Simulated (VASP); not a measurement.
# SnAs (Fm-3m) in VASP: notebook

The runs below take SnAs through single point, relaxation of cell and atoms, with r2SCAN.

Program: VASP 6.6.1. These are calculated values, not measurements. Logs are shortened: lines on timing, memory, paths and dates and some standing lists are left out, and cuts for length are marked.

## Step 1: Starting point

The structure is cubic, space group Fm-3m (No. 225). Conventional cell: a = 5.752 Å, b = 5.752 Å, c = 5.752 Å, α = 90.00°, β = 90.00°, γ = 90.00°. Sn (site symmetry m-3m) is surrounded by 6 As at 2.88 Å. As (site symmetry m-3m) has 6 Sn at 2.88 Å as nearest neighbours.

## Step 2: Single point, r2SCAN

POSCAR

```
SnAs
1.0
    0.0000000000      2.8761329672      2.8761329672
    2.8761329672      0.0000000000      2.8761329672
    2.8761329672      2.8761329672      0.0000000000
Sn As
1 1
Direct
    0.0000000000      0.0000000000      0.0000000000
    0.5000000000      0.5000000000      0.5000000000
```

INCAR.step1

```
SYSTEM = SnAs
PREC = Accurate
ENCUT = 520
ISMEAR = -1
SIGMA = 0.1
LREAL = .False.
LASPH = .True.
NELM = 80
NBANDS = 16
GGA = PE
ALGO = Normal
EDIFF = 1E-4
LWAVE = .True.
LCHARG = .False.
```

INCAR.step2

```
SYSTEM = SnAs
PREC = Accurate
ENCUT = 520
EDIFF = 1E-6
ISMEAR = -1
SIGMA = 0.1
LREAL = .False.
LASPH = .True.
NELM = 80
ALGO = Normal
ISIF = 2
LWAVE = .False.
LCHARG = .False.
METAGGA = R2SCAN
LMIXTAU = .True.
NBANDS = 16
ISTART = 1
```

KPOINTS

```
Automatic mesh
0
Gamma
  7 7 7
  0 0 0
```

Potentials or basis: VASP PAW PBE potentials, release 64 (Sn_d, As).

Command:

```console
> cat potpaw_PBE.64/Sn_d/POTCAR potpaw_PBE.64/As/POTCAR > POTCAR
> cp INCAR.step1 INCAR
> mpirun -np 1 vasp_std > vasp.out
> cp INCAR.step2 INCAR
> mpirun -np 1 vasp_std > vasp.out
```

OUTCAR:

```text
SYSTEM = SnAs
   PREC = Accurate
   ENCUT = 520
   EDIFF = 1E-6
   ISMEAR = -1
   LREAL = .False.
   LASPH = .True.
   NELM = 80
   ISIF = 2
   METAGGA = R2SCAN
   ISTART = 1

 ion  position               nearest neighbor table
   1  0.000  0.000  0.000-   2 2.88   2 2.88   2 2.88   2 2.88   2 2.88   2 2.88
   2  0.500  0.500  0.500-   1 2.88   1 2.88   1 2.88   1 2.88   1 2.88   1 2.88

  LATTYP: Found a face centered cubic cell.
 ALAT       =     5.7522659344

  Lattice vectors:

 A1 = (   0.0000000000,   2.8761329672,   2.8761329672)
 A2 = (   2.8761329672,   0.0000000000,   2.8761329672)
 A3 = (   2.8761329672,   2.8761329672,   0.0000000000)

Analysis of symmetry for initial positions (statically):
=====================================================================
 Subroutine PRICEL returns:
 Original cell was already a primitive cell.

 Routine SETGRP: Setting up the symmetry group for a
 face centered cubic supercell.

 Subroutine GETGRP returns: Found 48 space group operations
 (whereof 48 operations were pure point group operations)
 out of a pool of 48 trial point group operations.

The static configuration has the point symmetry O_h .

Analysis of symmetry for dynamics (positions and initial velocities):
=====================================================================
 Subroutine PRICEL returns:
 Original cell was already a primitive cell.

 Routine SETGRP: Setting up the symmetry group for a
 face centered cubic supercell.

 Subroutine GETGRP returns: Found 48 space group operations
 (whereof 48 operations were pure point group operations)
 out of a pool of 48 trial point group operations.

The dynamic configuration has the point symmetry O_h .

 Subroutine INISYM returns: Found 48 space group operations
 (whereof 48 operations are pure point group operations),
 and found     1 'primitive' translations

----------------------------------------------------------------------------------------

                                     Primitive cell

  volume of cell :      47.5836

  direct lattice vectors                    reciprocal lattice vectors
     0.000000000  2.876132967  2.876132967    -0.173844536  0.173844536  0.173844536
     2.876132967  0.000000000  2.876132967     0.173844536 -0.173844536  0.173844536
     2.876132967  2.876132967  0.000000000     0.173844536  0.173844536 -0.173844536

  length of vectors
     4.067466249  4.067466249  4.067466249     0.301107568  0.301107568  0.301107568

  position of ions in fractional coordinates (direct lattice)
     0.000000000  0.000000000  0.000000000
     0.500000000  0.500000000  0.500000000

  ion indices of the primitive-cell ions
   primitive index   ion index
                 1           1
                 2           2

----------------------------------------------------------------------------------------

 KPOINTS: Automatic mesh

Automatic generation of k-mesh.
 Grid dimensions read from file:
 generate k-points for:    7    7    7

 Generating k-lattice:

  Cartesian coordinates                     Fractional coordinates (reciprocal lattice)
    -0.024834934  0.024834934  0.024834934     0.142857143  0.000000000  0.000000000
     0.024834934 -0.024834934  0.024834934     0.000000000  0.142857143  0.000000000
     0.024834934  0.024834934 -0.024834934     0.000000000  0.000000000  0.142857143

  Length of vectors
     0.043015367  0.043015367  0.043015367

  Shift w.r.t. Gamma in fractional coordinates (k-lattice)
     0.000000000  0.000000000  0.000000000

 Subroutine IBZKPT returns following result:
 ===========================================

 Found     20 irreducible k-points:

 Following reciprocal coordinates:
            Coordinates               Weight
  0.000000  0.000000  0.000000      1.000000
  0.142857  0.000000  0.000000      8.000000
  0.285714  0.000000  0.000000      8.000000
  0.428571  0.000000  0.000000      8.000000
  0.142857  0.142857  0.000000      6.000000
  0.285714  0.142857  0.000000     24.000000
[... 12 lines left out ...]
 -0.428571  0.428571  0.142857     24.000000
 -0.285714  0.428571  0.142857     24.000000
   k-points           NKPTS =     20   k-points in BZ     NKDIM =     20   number of bands    NBANDS=     16
   number of dos      NEDOS =    301   number of ions     NIONS =      2
   total plane-waves  NPLWV =  27000
   dimension x,y,z NGX =    30 NGY =   30 NGZ =   30
   dimension x,y,z NGXF=    60 NGYF=   60 NGZF=   60
   ions per type =               1   1
   NGX,Y,Z   is equivalent  to a cutoff of  12.26, 12.26, 12.26 a.u.
   NGXF,Y,Z  is equivalent  to a cutoff of  24.52, 24.52, 24.52 a.u.
 SYSTEM =  SnAs
   PREC   = accura    normal or accurate (medium, high low for compatibility)
   ISTART =      1    job   : 0-new  1-cont  2-samecut
   ICHARG =      0    charge: 1-file 2-atom 10-const
   ISPIN  =      1    spin polarized calculation?
   LNONCOLLINEAR =      F non collinear calculations
   LSORBIT =      F    spin-orbit coupling
   LASPH  =      T    aspherical Exc in radial PAW
   ENCUT  =  520.0 eV  38.22 Ry    6.18 a.u.   7.56  7.56  7.56*2*pi/ulx,y,z
   NELM   =     80;   NELMIN=  2; NELMDL=  0     # of ELM steps
   EDIFF  = 0.1E-05   stopping-criterion for ELM
   LREAL  =      F    real-space projection
   EDIFFG = 0.1E-04   stopping-criterion for IOM
   NSW    =      0    number of steps for IOM
   IBRION =     -1    ionic relax: 0-MD 1-quasi-New 2-CG
   NFREE  =      0    steps in history (QN), initial steepest desc. (CG)
   ISIF   =      2    stress and relaxation
   ISYM   =      2    0-nonsym 1-usesym 2-fastsym
   POTIM  = 0.5000    time-step for ionic-motion
   TEBEG  =    0.0;   TEEND  =   0.0 temperature during run
   PSTRESS=    0.0 pullay stress
   NELECT =      19.0000    total number of electrons
   NUPDOWN=      -1.0000    fix difference up-down
   EMIN   =  10.00;   EMAX   =-10.00  energy-range for DOS
   EFERMI =   0.00;   METHOD = LEGACY
   ISMEAR =    -1;   SIGMA  =   0.10  broadening in eV -4-tet -1-fermi 0-gaus
   EFERMI_NEDOS =   21; number of points for ismear=-14 and -15
   IALGO  =     38    algorithm
   IMIX   =      4    mixing-type and parameters
     AMIX     =   0.40;   BMIX     =  1.00
     AMIX_MAG =   1.60;   BMIX_MAG =  1.00
  volume/ion in A,a.u.               =      23.79       160.55
  Fermi-wavevector in a.u.,A,eV,Ry     =   1.205518  2.278099 19.772992  1.453274
  Thomas-Fermi vector in A             =   2.341212
   LORBIT       =      0    0 simple, 1 ext, 2 COOP (PROOUT), +10 PAW based schemes
   METAGGA = R2SCAN    functional components
   LHFCALC =     F    Hartree Fock is set to
   AEXX    =    0.0000 exact exchange contribution
   IVDW    =     0    specifies the selected vdW correction
   LEPSILON=     F    determine dielectric tensor
   LRPA    =     F    only Hartree local field effects (RPA)
 non-spin polarized calculation
  energy-cutoff  :      520.00
  volume of cell :       47.58
 maximum number of plane-waves:      1307
 NGX is ok and might be reduce to    30
   NGX = 15   NGY = 15   NGZ = 15

 number of electron      18.9999989 magnetization

 Free energy of the ion-electron system (eV)
  ---------------------------------------------------
  ext. energy  EPLUGINS =         0.00000000
  ---------------------------------------------------
  free energy    TOTEN  =       -39.52674575 eV

  energy without entropy =      -39.49943754  energy(sigma->0) =      -39.51309164

 E-fermi :   6.8130     XC(G=0): -10.8971

 val. band max:        6.4987628675   @ k =  -0.2857   0.2857   0.0000
 cond. band min:       6.8511094913   @ k =   0.1429   0.0000   0.0000
 fundamental gap:      0.3523466238
 Fermi energy:         6.8129558062

 k-point     1 :       0.0000    0.0000    0.0000
  band No.  band energies     occupation
      1     -15.4961      2.00000
      2     -15.4961      2.00000
      3     -15.4784      2.00000
      4     -15.4784      2.00000
      5     -15.4784      2.00000
      6      -6.8810      2.00000
[... 8 lines left out ...]
     15      13.2079      0.00000
     16      13.2079      0.00000

 k-point     2 :       0.1429    0.0000    0.0000
  band No.  band energies     occupation
      1     -15.4984      2.00000
      2     -15.4983      2.00000
      3     -15.4778      2.00000
      4     -15.4750      2.00000
      5     -15.4750      2.00000
      6      -6.6313      2.00000
[... 8 lines left out ...]
     15      13.7747      0.00000
     16      13.7747      0.00000

 k-point     3 :       0.2857    0.0000    0.0000
  band No.  band energies     occupation
      1     -15.5046      2.00000
      2     -15.5046      2.00000
      3     -15.4763      2.00000
      4     -15.4660      2.00000
      5     -15.4660      2.00000
      6      -5.9180      2.00000
[... 8 lines left out ...]
     15      15.2374      0.00000
     16      15.2374      0.00000

 k-point     4 :       0.4286    0.0000    0.0000
  band No.  band energies     occupation
      1     -15.5101      2.00000
      2     -15.5100      2.00000
      3     -15.4752      2.00000
      4     -15.4582      2.00000
      5     -15.4582      2.00000
      6      -4.9824      2.00000
[... 8 lines left out ...]
     15      17.4101      0.00000
     16      17.4101      0.00000
[... 248 lines left out ...]
 k-point    18 :      -0.4286    0.2857    0.1429
  band No.  band energies     occupation
      1     -15.5234      2.00000
      2     -15.5004      2.00000
      3     -15.4726      2.00000
      4     -15.4626      2.00000
      5     -15.4533      2.00000
      6      -4.5077      2.00000
[... 8 lines left out ...]
     15      16.3632      0.00000
     16      18.4366      0.00000

 k-point    19 :      -0.4286    0.4286    0.1429
  band No.  band energies     occupation
      1     -15.5372      2.00000
      2     -15.4905      2.00000
      3     -15.4823      2.00000
      4     -15.4555      2.00000
      5     -15.4479      2.00000
      6      -4.2744      2.00000
[... 8 lines left out ...]
     15      17.5752      0.00000
     16      19.8232      0.00000

 k-point    20 :      -0.2857    0.4286    0.1429
  band No.  band energies     occupation
      1     -15.5313      2.00000
      2     -15.4962      2.00000
      3     -15.4728      2.00000
      4     -15.4640      2.00000
      5     -15.4480      2.00000
      6      -4.0725      2.00000
[... 8 lines left out ...]
     15      16.3443      0.00000
     16      19.7544      0.00000

------------------------ aborting loop because EDIFF is reached ----------------------------------------

  FORCE on cell =-STRESS in cart. coord.  units (eV):
  Direction    XX          YY          ZZ          XY          YZ          ZX
  --------------------------------------------------------------------------------------
  -------------------------------------------------------------------------------------
  Total        0.0129509      0.0129509      0.0129509      0.0000000      0.0000000      0.0000000
  in kB        0.4360675      0.4360675      0.4360675      0.0000000      0.0000000      0.0000000
  external PRESSURE =       0.4360675 kB  Pullay stress =       0.0000000 kB

 VOLUME and BASIS-vectors are now :
 -----------------------------------------------------------------------------
  energy-cutoff  :      520.00
  volume of cell :       47.58
      direct lattice vectors                 reciprocal lattice vectors
     0.000000000  2.876132967  2.876132967    -0.173844536  0.173844536  0.173844536
     2.876132967  0.000000000  2.876132967     0.173844536 -0.173844536  0.173844536
     2.876132967  2.876132967  0.000000000     0.173844536  0.173844536 -0.173844536

 POSITION                                       TOTAL-FORCE (eV/Angst)
 -----------------------------------------------------------------------------------
      0.00000      0.00000      0.00000         0.000000     -0.000000      0.000000
      2.87613      2.87613      2.87613        -0.000000      0.000000      0.000000
 -----------------------------------------------------------------------------------
    total drift:                               -0.000000      0.000000      0.000000

  FREE ENERGIE OF THE ION-ELECTRON SYSTEM (eV)
  ---------------------------------------------------
  free  energy   TOTEN  =       -39.5267457537 eV

  energy  without entropy=      -39.4994375354  energy(sigma->0) =      -39.51309164
```

Wall time 57 s (1 thread of Intel Xeon Platinum 8488C (Sapphire Rapids), shared host); peak memory 0.17 GiB.

Results:

| Quantity | Value |
| --- | --- |
| Free energy | -39.5267 eV |
| Pressure | 0.0 GPa |
| Band gap on the k mesh | none (metal or under the smearing width) |

Caveat: the PAW data sets were made with another functional, which shifts forces and pressure a little.

## Step 3: Single point, r2SCAN

POSCAR is that of step 2.

INCAR.step1

```
ALGO = Normal
EDIFF = 1E-4
ENCUT = 520
GGA = PE
ISMEAR = -1
LASPH = True
LCHARG = False
LREAL = False
LWAVE = True
NBANDS = 16
NELM = 80
PREC = Accurate
SIGMA = 0.1
```

INCAR.step2

```
ALGO = Normal
EDIFF = 1E-6
ENCUT = 520
ISIF = 2
ISMEAR = -1
ISTART = 1
LASPH = True
LCHARG = False
LMIXTAU = True
LREAL = False
LWAVE = False
METAGGA = R2SCAN
NBANDS = 16
NELM = 80
PREC = Accurate
SIGMA = 0.1
```

KPOINTS

```
k-points
0
Gamma
  9 9 9
```

Potentials or basis: VASP PAW PBE potentials, release 64 (Sn_d, As).

Command:

```console
> cat potpaw_PBE.64/Sn_d/POTCAR potpaw_PBE.64/As/POTCAR > POTCAR
> cp INCAR.step1 INCAR
> mpirun -np 1 vasp_std > vasp.out
> cp INCAR.step2 INCAR
> mpirun -np 1 vasp_std > vasp.out
```

Run time: 85 s. Hardware: 1 thread of Intel Xeon Platinum 8488C (Sapphire Rapids), shared host; peak memory 0.18 GiB.

Results (log left out):

| Quantity | Value |
| --- | --- |
| Free energy | -39.5457 eV |
| Pressure | 0.1 GPa |
| Band gap on the k mesh | none (metal or under the smearing width) |

Levels at points of the mesh, in eV from the Fermi level:
```csv
k point,band 8,band 9,band 10,band 11,band 12,band 13
"(0.00, 0.00, 0.00)",-1.33,-1.33,-1.33,5.66,5.66,5.66
```

Caveat: the PAW data sets were made with another functional, which shifts forces and pressure a little.

(Continued in part 2 of 2.)
